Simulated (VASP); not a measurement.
## Relaxed cell of La3In: a test of cutoff and mesh

Aim: test the relaxed volume of La3In against cutoff and mesh. The starting structure is a measured crystal structure from the Crystallography Open Database. The first relaxation on each setting starts from this cell expanded by 3 % in volume.

Main program and level: VASP 6.6.1; Kohn-Sham DFT with plane waves and PAW; PBEsol.

## Step 1: The starting structure

The structure is cubic, space group Pm-3m (No. 221). Conventional cell: a = 5.085 Å, b = 5.085 Å, c = 5.085 Å, α = 90.00°, β = 90.00°, γ = 90.00°. Nearest to La lie 8 La at 3.60 Å and 4 In at 3.60 Å. In has 12 La at 3.60 Å nearest. Farther neighbours are not listed.

## Step 2: Reference relaxation

This run starts from the cell of an earlier relaxation, which isn't shown; the restart sets up the plane waves anew.

Contents of INCAR:

```
SYSTEM = La3In
PREC = Accurate
ENCUT = 450
EDIFF = 1E-06
NELM = 100
ISMEAR = 1
SIGMA = 0.15
LREAL = .FALSE.
ALGO = Normal
GGA = PS
NBANDS = 29
LASPH = .TRUE.
LORBIT = 11
LWAVE = .FALSE.
LCHARG = .FALSE.
KPAR = 8
IBRION = 2
NSW = 50
ISIF = 3
EDIFFG = -0.006
```

Contents of POSCAR:

```
La3In
1.0
    4.9659390726      0.0000000000      0.0000000000
    0.0000000000      4.9659390726      0.0000000000
    0.0000000000      0.0000000000      4.9659390726
La In
3 1
Direct
    0.5000000000      0.5000000000      0.0000000000
    0.5000000000      0.0000000000      0.5000000000
    0.0000000000      0.5000000000      0.5000000000
    0.0000000000      0.0000000000      0.0000000000
```

Contents of KPOINTS:

```
Automatic mesh
0
Gamma
8 8 8
0 0 0
```

Potentials, in the order of the species: La and In_d (PBE family, release 64).

Started as:

```bash
$ mpirun -np 8 vasp_std
```

Log:

```text
[banner, memory and clock lines left out]
running    8 mpi-ranks, on    1 nodes
 distrk:  each k-point on    1 cores,    8 groups
 distr:  one band on    1 cores,    1 groups

 POSCAR found type information on POSCAR LaIn
 POSCAR found :  2 types and       4 ions
|                                                                             |
|           W    W    AA    RRRRR   N    N  II  N    N   GGGG   !!!           |
|           W    W   A  A   R    R  NN   N  II  NN   N  G    G  !!!           |
|           W    W  A    A  R    R  N N  N  II  N N  N  G       !!!           |
|           W WW W  AAAAAA  RRRRR   N  N N  II  N  N N  G  GGG   !            |
|           WW  WW  A    A  R   R   N   NN  II  N   NN  G    G                |
|           W    W  A    A  R    R  N    N  II  N    N   GGGG   !!!           |
|                                                                             |
|     For optimal performance we recommend to set                             |
|       NCORE = 2 up to number-of-cores-per-socket                            |
|     NCORE specifies how many cores store one orbital (NPAR=cpu/NCORE).      |
|     This setting can greatly improve the performance of VASP for DFT.       |
|     The default, NCORE=1 might be grossly inefficient on modern             |
|     multi-core architectures or massively parallel machines. Do your        |
|     Unfortunately you need to use the default for GW and RPA                |
|     calculations (for HF NCORE is supported but not extensively tested      |
|     yet).                                                                   |
|                                                                             |

|                                                                             |
|               ----> ADVICE to this user running VASP <----                  |
|                                                                             |
|     You enforced a specific xc type in the INCAR file but a different       |
|     [... a line on the potential file left out ...]
|     I HOPE YOU KNOW WHAT YOU ARE DOING!                                     |
|                                                                             |

 LDA part: xc-table for (Slater+PW92), standard interpolation
 POSCAR, INCAR and KPOINTS ok, starting setup
 FFT: planning ... GRIDC
 FFT: planning ... GRID_SOFT
 FFT: planning ... GRID
 WAVECAR not read
 entering main loop
       N       E                     dE             d eps       ncg     rms          rms(c)
DAV:   1     0.552508905083E+03    0.55251E+03   -0.15283E+04  2038   0.205E+03
DAV:   2     0.931715391781E+02   -0.45934E+03   -0.44941E+03  3166   0.456E+02
DAV:   3    -0.659599547218E+01   -0.99768E+02   -0.97935E+02  2984   0.280E+02
DAV:   4    -0.186003998723E+02   -0.12004E+02   -0.11569E+02  3860   0.894E+01
DAV:   5    -0.203653641860E+02   -0.17650E+01   -0.17041E+01  4004   0.314E+01    0.635E+00
DAV:   6    -0.203169681158E+02    0.48396E-01   -0.40668E+00  3484   0.161E+01    0.278E+00
DAV:   7    -0.203213962823E+02   -0.44282E-02   -0.63718E-01  3908   0.665E+00    0.114E+00
DAV:   8    -0.203182268000E+02    0.31695E-02   -0.92894E-02  4036   0.223E+00    0.272E-01
DAV:   9    -0.203195716821E+02   -0.13449E-02   -0.16983E-02  3964   0.980E-01    0.129E-01
DAV:  10    -0.203202017954E+02   -0.63011E-03   -0.47330E-03  4036   0.431E-01    0.624E-02
DAV:  11    -0.203204468464E+02   -0.24505E-03   -0.17356E-03  3996   0.244E-01    0.231E-02
DAV:  12    -0.203204865074E+02   -0.39661E-04   -0.36507E-04  3732   0.109E-01    0.190E-02
DAV:  13    -0.203205146731E+02   -0.28166E-04   -0.29334E-04  3404   0.105E-01    0.134E-02
DAV:  14    -0.203205166587E+02   -0.19856E-05   -0.41177E-05  3204   0.448E-02    0.161E-03
DAV:  15    -0.203205173473E+02   -0.68863E-06   -0.74316E-06  2972   0.183E-02
   1 F= -.20320517E+02 E0= -.20318347E+02  d E =-.203205E+02
 curvature:   0.00 expect dE= 0.000E+00 dE for cont linesearch  0.000E+00
 trial: gam= 0.00000 g(F)=  0.000E+00 g(S)=  0.345E-05 ort = 0.000E+00 (trialstep = 0.100E+01)
 search vector abs. value=  0.345E-05
 reached required accuracy - stopping structural energy minimisation
```

Run time: 18 s. Hardware: 8 MPI ranks of Intel Xeon Platinum 8488C (Sapphire Rapids), shared host; peak memory 2.2 GiB; 2.2 min of CPU time.

The logs omit lines about the potential files and the build; timing stands in the text.

Parts of OUTCAR (step 2):

```text
ion  position               nearest neighbor table
   1  0.500  0.500  0.000-   2 3.51   3 3.51   4 3.51   2 3.51   3 3.51   2 3.51   4 3.51   2 3.51
                             3 3.51   4 3.51   3 3.51   4 3.51
   2  0.500  0.000  0.500-   1 3.51   3 3.51   4 3.51   1 3.51   4 3.51   1 3.51   3 3.51   1 3.51
                             3 3.51   4 3.51   4 3.51   3 3.51
   3  0.000  0.500  0.500-   1 3.51   2 3.51   4 3.51   1 3.51   4 3.51   2 3.51   4 3.51   4 3.51
                             1 3.51   2 3.51   1 3.51   2 3.51
   4  0.000  0.000  0.000-   1 3.51   2 3.51   3 3.51   2 3.51   3 3.51   1 3.51   3 3.51   3 3.51
                             1 3.51   2 3.51   2 3.51   1 3.51

  LATTYP: Found a simple cubic cell.
 ALAT       =     4.9659390726

 Subroutine GETGRP returns: Found 48 space group operations
 (whereof 48 operations were pure point group operations)

The static configuration has the point symmetry O_h .

 Found     35 irreducible k-points:

   k-points           NKPTS =     35   k-points in BZ     NKDIM =     35   number of bands    NBANDS=     29

   dimension x,y,z NGX =    36 NGY =   36 NGZ =   36
   dimension x,y,z NGXF=    72 NGYF=   72 NGZF=   72

   ENCUT  =  450.0 eV  33.07 Ry    5.75 a.u.   8.59  8.59  8.59*2*pi/ulx,y,z

   NELECT =      46.0000    total number of electrons

 k-points in reciprocal lattice and weights: Automatic mesh
   0.00000000  0.00000000  0.00000000       0.002
   0.12500000  0.00000000  0.00000000       0.012
   0.25000000  0.00000000  0.00000000       0.012
   0.37500000  0.00000000  0.00000000       0.012
   0.50000000  0.00000000  0.00000000       0.006
   0.12500000  0.12500000  0.00000000       0.023
   0.25000000  0.12500000  0.00000000       0.047
   0.37500000  0.12500000  0.00000000       0.047
   0.50000000  0.12500000  0.00000000       0.023
[...]
0.50000000  0.50000000  0.37500000       0.012
   0.50000000  0.50000000  0.50000000       0.002

 average (electrostatic) potential at core
       1 -95.1891       2 -95.1891       3 -95.1891       4 -91.6068

 E-fermi :   8.7014

 k-point     1 :       0.0000    0.0000    0.0000
  band No.  band energies     occupation
    ...
     20       7.7047      2.00000
     21       7.7047      2.00000
     22       7.7296      2.00000
     23       7.7296      2.00000
     24       7.7296      2.00000
     25       9.5776     -0.00000
     26       9.5776     -0.00000
     27       9.5776     -0.00000
     28      10.2755     -0.00000
     29      10.7341     -0.00000

 k-point     2 :       0.1250    0.0000    0.0000
  band No.  band energies     occupation
    ...
     20       7.5658      2.00000
     21       7.7672      2.00000
     22       7.7928      2.00000
     23       7.7928      2.00000
     24       7.8670      2.00000
     25       9.4665     -0.00000
     26       9.5122     -0.00000
     27       9.5122     -0.00000
     28      10.2148     -0.00000
     29      10.6759     -0.00000

 k-point     3 :       0.2500    0.0000    0.0000
  band No.  band energies     occupation
    ...
     20       7.0850      2.00000
     21       7.8669      2.00000
     22       7.9017      2.00000
     23       7.9017      2.00000
     24       8.3230      2.00210
     25       9.4714     -0.00000
     26       9.4913     -0.00000
     27       9.4913     -0.00000
     28      10.0521     -0.00000
     29      10.4763     -0.00000

  Total        0.0097601      0.0097601      0.0097601     -0.0000000     -0.0000000      0.0000000
  in kB        0.1276915      0.1276915      0.1276915     -0.0000000     -0.0000000      0.0000000
  external PRESSURE =       0.1276915 kB  Pullay stress =       0.0000000 kB

  energy-cutoff  :      450.00
  volume of cell :      122.46
      direct lattice vectors                 reciprocal lattice vectors
     4.965939073  0.000000000  0.000000000     0.201371782  0.000000000  0.000000000
     0.000000000  4.965939073  0.000000000     0.000000000  0.201371782  0.000000000
     0.000000000  0.000000000  4.965939073     0.000000000  0.000000000  0.201371782

 POSITION                                       TOTAL-FORCE (eV/Angst)
 -----------------------------------------------------------------------------------
      2.48297      2.48297      0.00000         0.000000      0.000000      0.000000
      2.48297      0.00000      2.48297         0.000000      0.000000      0.000000
      0.00000      2.48297      2.48297         0.000000      0.000000      0.000000
      0.00000      0.00000      0.00000         0.000000      0.000000      0.000000
 -----------------------------------------------------------------------------------
    total drift:                                0.000000      0.000000      0.000000

  FREE ENERGIE OF THE ION-ELECTRON SYSTEM (eV)
  ---------------------------------------------------
  free  energy   TOTEN  =       -20.3205173473 eV

  energy  without entropy=      -20.3140066010  energy(sigma->0) =      -20.31834710

 reached required accuracy - stopping structural energy minimisation

 total charge
# of ion       s       p       d       f       tot
--------------------------------------------------
    1        2.081   5.539   0.960   0.101   8.681
    2        2.081   5.539   0.960   0.101   8.681
    3        2.081   5.539   0.960   0.101   8.681
    4        0.900   0.759   9.818   0.000  11.477
--------------------------------------------------
tot          7.143  17.376  12.698   0.304  37.521

[... 3 further parts left out ...]
```

CONTCAR:

```
La3In
   1.00000000000000
     4.9659390726000003    0.0000000000000000    0.0000000000000000
     0.0000000000000000    4.9659390726000003    0.0000000000000000
     0.0000000000000000    0.0000000000000000    4.9659390726000003
  La              In
     3     1
Direct
     0.5000000000000000    0.5000000000000000    0.0000000000000000
     0.5000000000000000    0.0000000000000000    0.5000000000000000
     0.0000000000000000    0.5000000000000000    0.5000000000000000
     0.0000000000000000    0.0000000000000000    0.0000000000000000
```

The PAW data sets were made with PBE, which is usual practice but a small mismatch for other functionals. The run keeps the 48 symmetry operations of its start, so it cannot find a distortion of lower symmetry.

The reference relaxation ends at 30.616 Å³ an atom.

## Step 3: Relaxation with a cutoff of 240 eV

Against step 2 the input has ENCUT = 240. This run starts from the cell of an earlier relaxation, which isn't shown; the restart sets up the plane waves anew.

Edit INCAR of step 2 so:

```diff
@@ -2,3 +2,3 @@
 PREC = Accurate
-ENCUT = 450
+ENCUT = 240
 EDIFF = 1E-06
```

Contents of POSCAR:

```
La3In
1.0
    4.9604334802      0.0000000000      0.0000000000
    0.0000000000      4.9604334802      0.0000000000
    0.0000000000      0.0000000000      4.9604334802
La In
3 1
Direct
    0.5000000000      0.5000000000      0.0000000000
    0.5000000000      0.0000000000      0.5000000000
    0.0000000000      0.5000000000      0.5000000000
    0.0000000000      0.0000000000      0.0000000000
```

KPOINTS is that of step 2.

Started as:

```bash
$ mpirun -np 8 vasp_std
```

Log:

```text
[banner, memory and clock lines left out]
running    8 mpi-ranks, on    1 nodes
[...]
[... a notice as in an earlier step ...]

 [... a notice as in an earlier step ...]

 LDA part: xc-table for (Slater+PW92), standard interpolation
 POSCAR, INCAR and KPOINTS ok, starting setup
[...]
entering main loop
       N       E                     dE             d eps       ncg     rms          rms(c)
DAV:   1     0.470370728141E+03    0.47037E+03   -0.10499E+04  2030   0.113E+03
DAV:   2     0.547752795807E+02   -0.41560E+03   -0.40798E+03  3206   0.411E+02
DAV:   3    -0.128972858083E+02   -0.67673E+02   -0.66761E+02  3204   0.215E+02
DAV:   4    -0.194187086438E+02   -0.65214E+01   -0.63060E+01  3876   0.572E+01
[...]
DAV:  14    -0.203422913269E+02   -0.58620E-06   -0.11537E-05  2540   0.208E-02    0.149E-02
DAV:  15    -0.203422947541E+02   -0.34272E-05   -0.20104E-05  3236   0.342E-02    0.336E-03
DAV:  16    -0.203422947423E+02    0.11867E-07   -0.10608E-06  1908   0.103E-02
[...]
DAV:   7    -0.203424883912E+02   -0.50031E-05   -0.77832E-06  3119   0.169E-02    0.431E-03
DAV:   8    -0.203424891681E+02   -0.77692E-06   -0.11812E-06  1703   0.135E-02
   2 F= -.20342489E+02 E0= -.20340492E+02  d E =-.194426E-03
 trial-energy change:   -0.000194  1 .order   -0.000224   -0.000781    0.000333
 step:   0.6656(harm=  0.7011)  dis= 0.00000  next Energy=   -20.342546 (dE=-0.251E-03)
[...]
N       E                     dE             d eps       ncg     rms          rms(c)
DAV:   1    -0.203435658264E+02   -0.10774E-02   -0.31629E-02  2339   0.162E+00    0.172E-01
DAV:   2    -0.203427661932E+02    0.79963E-03   -0.30608E-03  3125   0.695E-01    0.792E-02
DAV:   3    -0.203425503419E+02    0.21585E-03   -0.14817E-03  2815   0.333E-01    0.309E-02
DAV:   4    -0.203425458870E+02    0.44549E-05   -0.10544E-04  3528   0.970E-02    0.154E-02
DAV:   5    -0.203425421414E+02    0.37456E-05   -0.15105E-05  3119   0.271E-02    0.713E-03
DAV:   6    -0.203425406262E+02    0.15152E-05   -0.14251E-06  1714   0.135E-02    0.269E-03
DAV:   7    -0.203425397812E+02    0.84503E-06   -0.10284E-06  1593   0.109E-02
   3 F= -.20342540E+02 E0= -.20340511E+02  d E =-.245039E-03
[...]
reached required accuracy - stopping structural energy minimisation
```

Elapsed: 18 s, on 8 MPI ranks; peak memory 1.6 GiB; 2.4 min of CPU time.

Parts of OUTCAR (step 3):

```text
  Total       -0.0005882     -0.0005882     -0.0005882      0.0000000      0.0000000      0.0000000
  in kB       -0.0077490     -0.0077490     -0.0077490      0.0000000      0.0000000      0.0000000
  external PRESSURE =      -0.0077490 kB  Pullay stress =       0.0000000 kB

 POSITION                                       TOTAL-FORCE (eV/Angst)
 -----------------------------------------------------------------------------------
      2.47729      2.47729     -0.00000         0.000000      0.000000      0.000000
      2.47729      0.00000      2.47729        -0.000000      0.000000      0.000000
      0.00000      2.47729      2.47729        -0.000000      0.000000      0.000000
      0.00000      0.00000      0.00000        -0.000000     -0.000000      0.000000
 -----------------------------------------------------------------------------------
    total drift:                               -0.000000      0.000000      0.000000

  FREE ENERGIE OF THE ION-ELECTRON SYSTEM (eV)
  ---------------------------------------------------
  free  energy   TOTEN  =       -20.3425397812 eV

  energy  without entropy=      -20.3364525668  energy(sigma->0) =      -20.34051071

[... 2 parts as in an earlier step ...]

[... 2 further parts left out ...]
[key lines of the parts left out:]
E-fermi :   8.7760
```

With a cutoff of 240 eV the cell ends at 30.406 Å³ an atom, -0.68 % from the reference.

## Step 4: Relaxation with a 4×4×4 mesh

Against step 2 the input has a 4×4×4 mesh. This run starts from the cell of an earlier relaxation, which isn't shown; the restart sets up the plane waves anew.

Edit INCAR of step 3 so:

```diff
@@ -2,3 +2,3 @@
 PREC = Accurate
-ENCUT = 240
+ENCUT = 450
 EDIFF = 1E-06
```

Contents of POSCAR:

```
La3In
1.0
    4.9687447942      0.0000000000      0.0000000000
    0.0000000000      4.9687447942      0.0000000000
    0.0000000000      0.0000000000      4.9687447942
La In
3 1
Direct
    0.5000000000      0.5000000000      0.0000000000
    0.5000000000      0.0000000000      0.5000000000
    0.0000000000      0.5000000000      0.5000000000
    0.0000000000      0.0000000000      0.0000000000
```

Contents of KPOINTS:

```
Automatic mesh
0
Gamma
4 4 4
0 0 0
```

Started as:

```bash
$ mpirun -np 8 vasp_std
```

Log:

```text
[... set-up lines as in an earlier step ...]
 entering main loop
       N       E                     dE             d eps       ncg     rms          rms(c)
DAV:   1     0.554137075991E+03    0.55414E+03   -0.15323E+04   580   0.209E+03
DAV:   2     0.103238127910E+03   -0.45090E+03   -0.44013E+03   852   0.460E+02
DAV:   3    -0.568692819509E+01   -0.10893E+03   -0.10728E+03   876   0.283E+02
DAV:   4    -0.184815757321E+02   -0.12795E+02   -0.12418E+02  1104   0.909E+01
[...]
DAV:  13    -0.202723116670E+02   -0.39789E-04   -0.28294E-04   968   0.935E-02    0.594E-03
DAV:  14    -0.202723174856E+02   -0.58186E-05   -0.54130E-05   960   0.434E-02    0.261E-03
DAV:  15    -0.202723175908E+02   -0.10520E-06   -0.78459E-06   832   0.215E-02
   1 F= -.20272318E+02 E0= -.20266900E+02  d E =-.202723E+02
[...]
reached required accuracy - stopping structural energy minimisation
```

Wall time 11 s (8 MPI ranks); peak memory 1.8 GiB; 79 s of CPU time.

Parts of OUTCAR (step 4):

```text
  Total        0.0204008      0.0204008      0.0204008     -0.0000000      0.0000000      0.0000000
  in kB        0.2664514      0.2664514      0.2664514     -0.0000000      0.0000000      0.0000000
  external PRESSURE =       0.2664514 kB  Pullay stress =       0.0000000 kB

 POSITION                                       TOTAL-FORCE (eV/Angst)
 -----------------------------------------------------------------------------------
      2.48437      2.48437      0.00000         0.000000      0.000000      0.000000
      2.48437      0.00000      2.48437         0.000000      0.000000      0.000000
      0.00000      2.48437      2.48437         0.000000      0.000000      0.000000
      0.00000      0.00000      0.00000         0.000000      0.000000      0.000000
 -----------------------------------------------------------------------------------
    total drift:                                0.000000      0.000000      0.000000

  FREE ENERGIE OF THE ION-ELECTRON SYSTEM (eV)
  ---------------------------------------------------
  free  energy   TOTEN  =       -20.2723175908 eV

  energy  without entropy=      -20.2560661426  energy(sigma->0) =      -20.26690044

[... 1 part as in an earlier step ...]

[... 3 further parts left out ...]
[key lines of the parts left out:]
E-fermi :   8.6364
```

With a 4×4×4 mesh the cell ends at 30.668 Å³ an atom, +0.17 % from the reference.

(Part 1 of 2 ends here.)

[Lines on the potential files, build, host, timing and source positions are cut from VASP's logs without a mark.]

[Logs are printed without paths, hosts, clocks, repeated set-up lines and the standing remarks that a program may print on its own settings, such as how far it seeks lower states.]

[Hosts, paths, dates, database ids (printed as entryN), source tags and the programs' standing remarks are cut or masked in the printed files.]
